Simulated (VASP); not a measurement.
**CaS (rock salt): computed properties**

Level of theory: r2SCAN meta-GGA, VASP's PBE PAW potentials (set 64) (plane waves; VASP).

```
Property                                                                          Value
---------------------------------------------  ----------------------------------------
space group                                                                 Fm-3m (225)
cell                                           a = b = c = 5.7043 Å, α = β = γ = 90.00°
volume per atom                                                          23.20 Å^3/atom
band gap (over mesh and band path)                                              2.81 eV
smallest direct gap (over mesh and band path)                                   3.64 eV
band-edge character                                                    indirect, Γ to X
density                                                                      2.58 g/cm³
mean ε∞ (independent particles)                                                    4.85
```

```
CELL_PARAMETERS angstrom
      0.00000     2.85213     2.85213
      2.85213     0.00000     2.85213
      2.85213     2.85213     0.00000
ATOMIC_POSITIONS crystal
  Ca 0.00000 0.00000 0.00000
  S  0.50000 0.50000 0.50000
```

Measured: gap 4.43 eV (computed value off by -1.62 eV), as given by David Waroquiers et al., Physical Review B (2013), arXiv:1302.6756; a 5.689 Å (computed value off by +0.3 %), as given by M J Lucero et al., Journal of Physics Condensed Matter (2012), arXiv:1111.4515. The calculation is for a static lattice, while the measured a holds thermal and zero-point effects, which are part of the difference.

The compound is CaS in the rock salt structure. It was relaxed first. Symmetry was kept, so distortions that lower it aren't found.
